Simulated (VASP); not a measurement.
IrRu under changes of volume

One of the cells (13.524 Å³/atom); the others are scaled copies at fixed shape and fractional positions:

```
Ir Ru
1.0
     2.69686    0.00000    0.00000
    -1.34843    2.33555    0.00000
     0.00000    0.00000    4.29431
Ir Ru
1 1
Direct
  0.00000 0.00000 0.50000
  0.66667 0.33333 0.00000
```

The cell comes from a database or a generator and needn't be the stable form of this composition.

| Item | Value |
| --- | --- |
| Program | VASP 6.6.1 |
| Functional | LDA |
| Potentials or basis | VASP PAW LDA potentials, release 64 (Ir, Ru_pv) |
| Cutoff | 520 eV |
| k mesh | 10 × 10 × 6 |
| Occupations | fermi-dirac, width 0.05 eV |
| Spin | no spin polarisation |

```csv
volume (Å³/atom),energy over the lowest point (meV/atom),pressure (GPa)
12.983,?,?
13.254,6.78,8.2
13.524,0.00,-0.1
13.795,6.33,-7.4
14.065,24.31,-13.9
```

Problem. What does the run at 12.983 Å³/atom give?

Solution. Energy over the lowest point 28.34 meV/atom; pressure 17.5 GPa.

Worked out: A Birch-Murnaghan fit of order 2 (a polynomial in V^(-2/3)) to the other rows has its minimum at 13.52 Å³/atom with B0 = V·E''(V) = 385 GPa at fixed shape and positions, which overstates the stiffness. It gives 27.96 meV/atom at 12.983 Å³/atom, against the run's 28.34, and -dE/dV = 17.1 GPa, against 17.5.

Energies are extrapolated to zero smearing.

Cost: 5 timed runs behind this (LDA equation of state; inputs of 2 atoms) took 11 to 17 s of wall time each (median 12 s), on one MPI rank of Intel Xeon Platinum 8375C (Ice Lake). Launch command: `mpirun -np 1 vasp_std > vasp.out`. The hosts were shared with other jobs.
